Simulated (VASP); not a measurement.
# A VASP study of InP (rev-vdW-DF2): structure first, properties next

How well does rev-vdW-DF2 reproduce what experiment finds for InP? The cell is relaxed first, and properties follow on it. The steps: relaxing cell and atoms (rev-vdW-DF2), second relaxation, density, ELF and potential (rev-vdW-DF2), band structure (rev-vdW-DF2), density of states (rev-vdW-DF2), elastic constants (rev-vdW-DF2), optical spectrum (rev-vdW-DF2) and vibrations at Γ (rev-vdW-DF2). The start is a cell from a database of measured crystal structures.

Method: rev-vdW-DF2; plane waves and PAW (In_d, P), in VASP 6.6.1.

**What experiment says.**

“Effect of the Indentation Load on the Raman Spectra of the InP Crystal” (2022, pmc:9331096) reports for InP, zinc blende (B3), by confocal micro-Raman, 532 nm (undoped (001) wafer, vertical gradient freeze, not indented): Raman mode (TO) 306.9 ± 0.3 cm⁻¹ [TO mode is forbidden in backscattering from a (001) surface, so the line is weak].

The database entry behind the starting cell differs from later determinations by our own check (0.1 to 0.3 % short, probably kX units), so it need not match the best structure at ambient conditions.

## (1) The starting structure

Before any relaxation, the start is as follows. Symmetry: F-43m, No. 216, cubic system. Conventional cell: a = 5.861 Å, b = 5.861 Å, c = 5.861 Å, α = 90.00°, β = 90.00°, γ = 90.00°. Nearest to In lie 4 P at 2.54 Å. Nearest to P lie 4 In at 2.54 Å. Farther neighbours are not listed.

## (2) Relaxing cell and atoms (rev-vdW-DF2)

Properties are meant for the cell that this level of theory prefers, so cell and atoms are relaxed first (ISIF = 3) until forces and stress are small; EDIFFG sets the threshold. rev-vdW-DF2 revises the exchange of vdW-DF2 for solids. LUSE_VDW switches on a nonlocal correlation term for dispersion.

Contents of INCAR:

```
SYSTEM = InP
PREC = Accurate
ENCUT = 400
EDIFF = 1E-06
NELM = 100
ISMEAR = 0
SIGMA = 0.05
LREAL = .FALSE.
ALGO = Normal
GGA = MK
AGGAC = 0
LUSE_VDW = .TRUE.
PARAM1 = 0.1234
PARAM2 = 0.711357
ZAB_VDW = -1.8867
LASPH = .TRUE.
NBANDS = 15
LORBIT = 11
LWAVE = .FALSE.
LCHARG = .FALSE.
KPAR = 2
IBRION = 2
NSW = 60
ISIF = 3
EDIFFG = -0.01
```

Contents of POSCAR:

```
InP
1.0
    0.0000000000      2.9305000000      2.9305000000
    2.9305000000      0.0000000000      2.9305000000
    2.9305000000      2.9305000000      0.0000000000
In P
1 1
Direct
    0.0000000000      0.0000000000      0.0000000000
    0.2500000000      0.2500000000      0.2500000000
```

Contents of KPOINTS:

```
Automatic mesh
0
Gamma
7 7 7
0 0 0
```

The projector-augmented-wave data sets are In_d and P (PBE family, release 64).

The run is started by

```sh
$ mpirun -np 2 vasp_std
```

Log:

```text
[banner, memory and clock lines left out]
running    2 mpi-ranks, on    1 nodes
 distrk:  each k-point on    1 cores,    2 groups
 distr:  one band on    1 cores,    1 groups

 POSCAR found type information on POSCAR InP
 POSCAR found :  2 types and       2 ions
|                                                                             |
|               ----> ADVICE to this user running VASP <----                  |
|                                                                             |
|     You have switched on vdW-DFT.                                           |
|     This routine was written and supplied by Jiri Klimes. We recommend      |
|     that you carefully read and cite the following publications:            |
|       J. Klimes, D.R. Bowler, A. Michelides                                 |
|          J. Phys.: Cond Matt. 22 022201 (2010)                              |
|       J. Klimes, D.R. Bowler, A. Michelides                                 |
|          Phys. Rev. B. 83, 195131 (2011)                                    |
|     and references therein.                                                 |
|                                                                             |

|                                                                             |
|               ----> ADVICE to this user running VASP <----                  |
|                                                                             |
|     You enforced a specific xc type in the INCAR file but a different       |
|     [... a line on the potential file left out ...]
|     I HOPE YOU KNOW WHAT YOU ARE DOING!                                     |
|                                                                             |

 LDA part: xc-table for (Slater+PW92), standard interpolation
 POSCAR, INCAR and KPOINTS ok, starting setup
 FFT: planning ... GRIDC
 FFT: planning ... GRID_SOFT
 FFT: planning ... GRID
 WAVECAR not read
 entering main loop
       N       E                     dE             d eps       ncg     rms          rms(c)
DAV:   1     0.107773510196E+03    0.10777E+03   -0.73363E+03   607   0.110E+03
DAV:   2     0.219313850786E+01   -0.10558E+03   -0.10131E+03   656   0.283E+02
DAV:   3    -0.464421098417E+01   -0.68373E+01   -0.68029E+01   803   0.759E+01
DAV:   4    -0.481590972230E+01   -0.17170E+00   -0.17166E+00   756   0.129E+01
DAV:   5    -0.482205817004E+01   -0.61484E-02   -0.61483E-02   881   0.201E+00    0.513E+00
DAV:   6    -0.442903387395E+01    0.39302E+00   -0.66617E-01   936   0.138E+01    0.305E+00
DAV:   7    -0.440129711644E+01    0.27737E-01   -0.15943E-01   823   0.328E+00    0.117E+00
DAV:   8    -0.439997382647E+01    0.13233E-02   -0.13822E-02   783   0.149E+00    0.324E-01
DAV:   9    -0.440015047726E+01   -0.17665E-03   -0.11962E-03   799   0.454E-01    0.171E-01
DAV:  10    -0.440020255624E+01   -0.52079E-04   -0.19013E-04   960   0.162E-01    0.109E-01
DAV:  11    -0.440022168106E+01   -0.19125E-04   -0.45482E-05   672   0.820E-02    0.550E-02
DAV:  12    -0.440022120294E+01    0.47812E-06   -0.76067E-06   740   0.295E-02
   1 F= -.44002212E+01 E0= -.44002212E+01  d E =-.440022E+01
 curvature:   0.00 expect dE= 0.000E+00 dE for cont linesearch  0.000E+00
 trial: gam= 0.00000 g(F)=  0.200E-46 g(S)=  0.358E-01 ort = 0.000E+00 (trialstep = 0.100E+01)
 search vector abs. value=  0.358E-01
 bond charge predicted
       N       E                     dE             d eps       ncg     rms          rms(c)
DAV:   1    -0.481054926502E+01   -0.41033E+00   -0.10050E+01   754   0.663E+01    0.391E+00
DAV:   2    -0.447213827541E+01    0.33841E+00   -0.64291E-01   754   0.174E+01    0.150E+00
DAV:   3    -0.441012094665E+01    0.62017E-01   -0.18773E-01   768   0.900E+00    0.734E-01
DAV:   4    -0.441021980992E+01   -0.98863E-04   -0.10559E-02   628   0.953E-01    0.539E-01
DAV:   5    -0.440895994780E+01    0.12599E-02   -0.89271E-04   691   0.315E-01    0.251E-01
DAV:   6    -0.440875126842E+01    0.20868E-03   -0.33747E-04   851   0.191E-01    0.342E-02
DAV:   7    -0.440874824246E+01    0.30260E-05   -0.44999E-05   817   0.103E-01    0.868E-03
DAV:   8    -0.440874790439E+01    0.33806E-06   -0.54679E-06   712   0.470E-02
   2 F= -.44087479E+01 E0= -.44087479E+01  d E =-.852670E-02
 trial-energy change:   -0.008527  1 .order   -0.009027   -0.035838    0.017785
 step:   0.6557(harm=  0.6683)  dis= 0.00000  next Energy=    -4.411830 (dE=-0.116E-01)
 bond charge predicted
       N       E                     dE             d eps       ncg     rms          rms(c)
DAV:   1    -0.446068063976E+01   -0.51932E-01   -0.11208E+00   754   0.204E+01    0.147E+00
DAV:   2    -0.441860961990E+01    0.42071E-01   -0.83215E-02   754   0.690E+00    0.499E-01
DAV:   3    -0.441189848177E+01    0.67111E-02   -0.18467E-02   775   0.290E+00    0.294E-01
DAV:   4    -0.441187092216E+01    0.27560E-04   -0.98367E-04   621   0.285E-01    0.208E-01
DAV:   5    -0.441176218789E+01    0.10873E-03   -0.99823E-05   837   0.100E-01    0.766E-02
DAV:   6    -0.441176177001E+01    0.41788E-06   -0.29944E-05   921   0.669E-02    0.140E-02
DAV:   7    -0.441175984609E+01    0.19239E-05   -0.39105E-06   663   0.237E-02    0.213E-03
DAV:   8    -0.441175977904E+01    0.67042E-07   -0.20554E-07   307   0.934E-03
   3 F= -.44117598E+01 E0= -.44117598E+01  d E =-.115386E-01
 curvature:  -0.33 expect dE=-0.140E-06 dE for cont linesearch -0.140E-06
 trial: gam=-0.00340 g(F)=  0.182E-46 g(S)=  0.418E-06 ort = 0.122E-03 (trialstep = 0.931E+00)
 search vector abs. value=  0.105E-09
 reached required accuracy - stopping structural energy minimisation
```

Elapsed: 74 s, on 2 MPI ranks of AMD EPYC 7R43, shared host; peak memory 0.58 GiB.

The logs omit lines about the potential files and the build; timing stands in the text.

From OUTCAR (step 2):

```text
ion  position               nearest neighbor table
   1  0.000  0.000  0.000-   2 2.54   2 2.54   2 2.54   2 2.54
   2  0.250  0.250  0.250-   1 2.54   1 2.54   1 2.54   1 2.54

  LATTYP: Found a face centered cubic cell.
 ALAT       =     5.8610000000

 Subroutine GETGRP returns: Found 24 space group operations
 (whereof 24 operations were pure point group operations)

The static configuration has the point symmetry T_d .

 Found     20 irreducible k-points:

   k-points           NKPTS =     20   k-points in BZ     NKDIM =     20   number of bands    NBANDS=     15

   dimension x,y,z NGX =    28 NGY =   28 NGZ =   28
   dimension x,y,z NGXF=    56 NGYF=   56 NGZF=   56

   ENCUT  =  400.0 eV  29.40 Ry    5.42 a.u.   6.76  6.76  6.76*2*pi/ulx,y,z

   NELECT =      18.0000    total number of electrons

 k-points in reciprocal lattice and weights: Automatic mesh
   0.00000000  0.00000000  0.00000000       0.003
   0.14285714  0.00000000  0.00000000       0.023
   0.28571429  0.00000000  0.00000000       0.023
   0.42857143  0.00000000  0.00000000       0.023
   0.14285714  0.14285714  0.00000000       0.017
   0.28571429  0.14285714  0.00000000       0.070
   0.42857143  0.14285714  0.00000000       0.070
  -0.42857143  0.14285714  0.00000000       0.070
  -0.28571429  0.14285714  0.00000000       0.070
[...]
-0.42857143  0.42857143  0.14285714       0.070
  -0.28571429  0.42857143  0.14285714       0.070

 average (electrostatic) potential at core
       1 -95.9742       2 -83.2653

 E-fermi :   4.9695

 k-point     1 :       0.0000    0.0000    0.0000
  band No.  band energies     occupation
    ...
      5      -9.2489      2.00000
      6      -6.5551      2.00000
      7       4.7576      2.00000
      8       4.7576      2.00000
      9       4.7576      2.00000
     10       5.1638      0.00000
     11       8.8022      0.00000
     12       8.8022      0.00000
     13       8.8022      0.00000
     14      13.0331      0.00000
    ...

 k-point     2 :       0.1429    0.0000    0.0000
  band No.  band energies     occupation
    ...
      5      -9.2486      2.00000
      6      -6.3351      2.00000
      7       2.9055      2.00000
      8       4.5337      2.00000
      9       4.5337      2.00000
     10       6.2753      0.00000
     11       8.9936      0.00000
     12       9.1351      0.00000
     13       9.1351      0.00000
     14      13.4401      0.00000
    ...

 k-point     3 :       0.2857    0.0000    0.0000
  band No.  band energies     occupation
    ...
      5      -9.2450      2.00000
      6      -5.7381      2.00000
      7       0.8536      2.00000
      8       4.1287      2.00000
      9       4.1287      2.00000
     10       6.3130      0.00000
     11       9.5396      0.00000
     12       9.5396      0.00000
     13      10.3027      0.00000
     14      13.4539      0.00000
    ...

Total vdW correction in eV:      3.0365846

  Total        0.0024039      0.0024039      0.0024039     -0.0000000      0.0000000     -0.0000000
  in kB        0.0740215      0.0740215      0.0740215     -0.0000000      0.0000000     -0.0000000
  external PRESSURE =       0.0740215 kB  Pullay stress =       0.0000000 kB

  energy-cutoff  :      400.00
  volume of cell :       52.03
      direct lattice vectors                 reciprocal lattice vectors
    -0.000000000  2.963118480  2.963118480    -0.168741143  0.168741143  0.168741143
     2.963118480  0.000000000  2.963118480     0.168741143 -0.168741143  0.168741143
     2.963118480  2.963118480  0.000000000     0.168741143  0.168741143 -0.168741143

 POSITION                                       TOTAL-FORCE (eV/Angst)
 -----------------------------------------------------------------------------------
      0.00000      0.00000      0.00000        -0.000000     -0.000000     -0.000000
      1.48156      1.48156      1.48156         0.000000      0.000000      0.000000
 -----------------------------------------------------------------------------------
    total drift:                                0.000000      0.000000      0.000000

  FREE ENERGIE OF THE ION-ELECTRON SYSTEM (eV)
  ---------------------------------------------------
  free  energy   TOTEN  =        -4.4117597790 eV

  energy  without entropy=       -4.4117597790  energy(sigma->0) =       -4.41175978

Total vdW correction in eV:      3.0365858

 reached required accuracy - stopping structural energy minimisation

 total charge
# of ion       s       p       d       tot
------------------------------------------
    1        0.827   0.738   9.896  11.461
    2        1.033   1.470   0.000   2.503
--------------------------------------------------
tot          1.860   2.208   9.896  13.964

[... 3 further parts left out ...]
```

The gap is read on the k-mesh alone, so it is an upper bound where the band edges lie off the mesh. The PAW data sets were made with PBE, which is usual practice but a small mismatch for other functionals. The run keeps the 24 symmetry operations of its start, so it cannot find a distortion of lower symmetry.

The steps of the relaxation:

```csv
step,energy less that of the first step (eV),largest force (eV/Å),pressure (GPa),volume (Å³)
1,0.0000,0.0000,2.24,50.33
2,-0.0085,0.0000,-1.06,52.94
3,-0.0115,0.0000,0.01,52.03
```

```csv
"conventional cell, symmetrised",before,after,change
a (Å),5.861,5.926,+1.1 %
b (Å),5.861,5.926,+1.1 %
c (Å),5.861,5.926,+1.1 %
volume (Å³/atom),25.17,26.02,+3.4 %
```

Final coordinates:

```xyz
2
Lattice="0.0000 2.9631 2.9631 2.9631 0.0000 2.9631 2.9631 2.9631 0.0000" Properties=species:S:1:pos:R:3 pbc="T T T"
In    0.0000    0.0000    0.0000
P     1.4816    1.4816    1.4816
```

This step gave:

- electrons: 18
- bands: 15
- irreducible k-points: 20
- symmetry operations: 24
- free energy (TOTEN): -4.412 eV
- Fermi energy: 4.970 eV
- pressure: 0.007402 GPa
- metallic: no
- valence top at k: 0, 0, 0
- conduction bottom at k: 0, 0, 0
- least direct gap at k: 0, 0, 0
- SCF cycles over all ionic steps: 28
- gap on the k-mesh: 0.4062 eV
- least direct gap on the k-mesh: 0.4062 eV

It ends with forces that vanish by symmetry and a pressure of 0.01 GPa. The volume lies +3.4 % from that of the database's start.

## (3) Second relaxation

A relaxation keeps the plane waves of the cell it began with, so it is repeated from the new cell, on a basis made for it.

INCAR is that of step 2.

Contents of POSCAR:

```
InP
1.0
    0.0000000000      2.9631184801      2.9631184801
    2.9631184801      0.0000000000      2.9631184801
    2.9631184801      2.9631184801      0.0000000000
In P
1 1
Direct
    0.0000000000      0.0000000000      0.0000000000
    0.2500000000      0.2500000000      0.2500000000
```

KPOINTS is that of step 2.

The run is started by

```sh
$ mpirun -np 2 vasp_std
```

Log:

```text
[banner, memory and clock lines left out]
running    2 mpi-ranks, on    1 nodes
 distrk:  each k-point on    1 cores,    2 groups
 distr:  one band on    1 cores,    1 groups

 POSCAR found type information on POSCAR InP
 POSCAR found :  2 types and       2 ions
 [... a notice as in an earlier step ...]

 [... a notice as in an earlier step ...]

 LDA part: xc-table for (Slater+PW92), standard interpolation
 POSCAR, INCAR and KPOINTS ok, starting setup
 FFT: planning ... GRIDC
 FFT: planning ... GRID_SOFT
 FFT: planning ... GRID
 WAVECAR not read
 entering main loop
       N       E                     dE             d eps       ncg     rms          rms(c)
DAV:   1     0.108979688157E+03    0.10898E+03   -0.72285E+03   600   0.110E+03
DAV:   2     0.250281086852E+01   -0.10648E+03   -0.10222E+03   663   0.281E+02
DAV:   3    -0.461026198519E+01   -0.71131E+01   -0.70827E+01   782   0.768E+01
DAV:   4    -0.481135485649E+01   -0.20109E+00   -0.20104E+00   798   0.137E+01
DAV:   5    -0.481861256284E+01   -0.72577E-02   -0.72576E-02   905   0.213E+00    0.484E+00
DAV:   6    -0.443752252240E+01    0.38109E+00   -0.66462E-01   914   0.133E+01    0.288E+00
DAV:   7    -0.441333461380E+01    0.24188E-01   -0.14774E-01   822   0.302E+00    0.113E+00
DAV:   8    -0.441212145772E+01    0.12132E-02   -0.12310E-02   790   0.139E+00    0.286E-01
DAV:   9    -0.441230418974E+01   -0.18273E-03   -0.11410E-03   775   0.446E-01    0.158E-01
DAV:  10    -0.441235360584E+01   -0.49416E-04   -0.17319E-04   991   0.140E-01    0.105E-01
DAV:  11    -0.441237306609E+01   -0.19460E-04   -0.34150E-05   672   0.659E-02    0.384E-02
DAV:  12    -0.441237218852E+01    0.87757E-06   -0.70760E-06   803   0.347E-02
   1 F= -.44123722E+01 E0= -.44123722E+01  d E =-.441237E+01
 curvature:   0.00 expect dE= 0.000E+00 dE for cont linesearch  0.000E+00
 trial: gam= 0.00000 g(F)=  0.142E-45 g(S)=  0.282E-05 ort = 0.000E+00 (trialstep = 0.100E+01)
 search vector abs. value=  0.282E-05
 reached required accuracy - stopping structural energy minimisation
```

The job ended after 27 s (2 MPI ranks; peak memory 0.56 GiB; 53 s of CPU time).

OUTCAR, selected parts (step 3):

```text
  LATTYP: Found a face centered cubic cell.
 ALAT       =     5.9262369602

The static configuration has the point symmetry T_d .

 Found     20 irreducible k-points:

   ENCUT  =  400.0 eV  29.40 Ry    5.42 a.u.   6.83  6.83  6.83*2*pi/ulx,y,z

   NELECT =      18.0000    total number of electrons

 E-fermi :   4.9692

 k-point     1 :       0.0000    0.0000    0.0000
  band No.  band energies     occupation
    ...
      5      -9.2491      2.00000
      6      -6.5553      2.00000
      7       4.7573      2.00000
      8       4.7573      2.00000
      9       4.7573      2.00000
     10       5.1636      0.00000
     11       8.8022      0.00000
     12       8.8022      0.00000
     13       8.8022      0.00000
     14      13.0328      0.00000
    ...

 k-point     2 :       0.1429    0.0000    0.0000
  band No.  band energies     occupation
    ...
      5      -9.2488      2.00000
      6      -6.3353      2.00000
      7       2.9053      2.00000
      8       4.5334      2.00000
      9       4.5334      2.00000
     10       6.2751      0.00000
     11       8.9934      0.00000
     12       9.1351      0.00000
     13       9.1351      0.00000
     14      13.4400      0.00000
    ...

Total vdW correction in eV:      3.0366265

  Total        0.0062434      0.0062434      0.0062434      0.0000000      0.0000000     -0.0000000
  in kB        0.1922443      0.1922443      0.1922443      0.0000000      0.0000000     -0.0000000
  external PRESSURE =       0.1922443 kB  Pullay stress =       0.0000000 kB

  energy-cutoff  :      400.00
  volume of cell :       52.03
      direct lattice vectors                 reciprocal lattice vectors
     0.000000000  2.963118480  2.963118480    -0.168741143  0.168741143  0.168741143
     2.963118480  0.000000000  2.963118480     0.168741143 -0.168741143  0.168741143
     2.963118480  2.963118480  0.000000000     0.168741143  0.168741143 -0.168741143

 POSITION                                       TOTAL-FORCE (eV/Angst)
 -----------------------------------------------------------------------------------
      0.00000      0.00000      0.00000         0.000000      0.000000      0.000000
      1.48156      1.48156      1.48156        -0.000000     -0.000000     -0.000000
 -----------------------------------------------------------------------------------
    total drift:                               -0.000000     -0.000000     -0.000000

  FREE ENERGIE OF THE ION-ELECTRON SYSTEM (eV)
  ---------------------------------------------------
  free  energy   TOTEN  =        -4.4123721885 eV

  energy  without entropy=       -4.4123721885  energy(sigma->0) =       -4.41237219

Total vdW correction in eV:      3.0365642

[... 6 parts as in an earlier step ...]

[... 6 further parts left out ...]
```

CONTCAR:

```
InP
   1.00000000000000
     0.0000000000000000    2.9631184800999999    2.9631184800999999
     2.9631184800999999    0.0000000000000000    2.9631184800999999
     2.9631184800999999    2.9631184800999999    0.0000000000000000
  In              P
     1     1
Direct
     0.0000000000000000    0.0000000000000000    0.0000000000000000
     0.2500000000000000    0.2500000000000000    0.2500000000000000
```

Little changed from the start: no atom moved by 0.005 Å and no cell edge by 0.1 %.

This step gave:

```yaml
fermi_energy: 4.969 eV
pressure: 0.01922 GPa
scf_cycles_over_all_ionic_steps: 12
gap_on_the_k_mesh: 0.4063 eV
least_direct_gap_on_the_k_mesh: 0.4063 eV
```

It ends with forces that vanish by symmetry and a pressure of 0.02 GPa. The volume moved by under 0.01 %: the run met its threshold at the first step.

(Part 1 of 4 ends here.)

[Lines on the potential files, build, host, timing and source positions are cut from VASP's logs without a mark.]

[Logs are printed without paths, hosts, clocks, repeated set-up lines and the standing remarks that a program may print on its own settings, such as how far it seeks lower states.]

[Hosts, paths, dates, database ids (printed as entryN), source tags and the programs' standing remarks are cut or masked in the printed files.]

[A measured line is paired with the nearest computed mode of its activity, which favours agreement.]

[In band tables of VASP the shares of atoms and orbitals are scaled to a sum of 1 inside the atoms' spheres.]
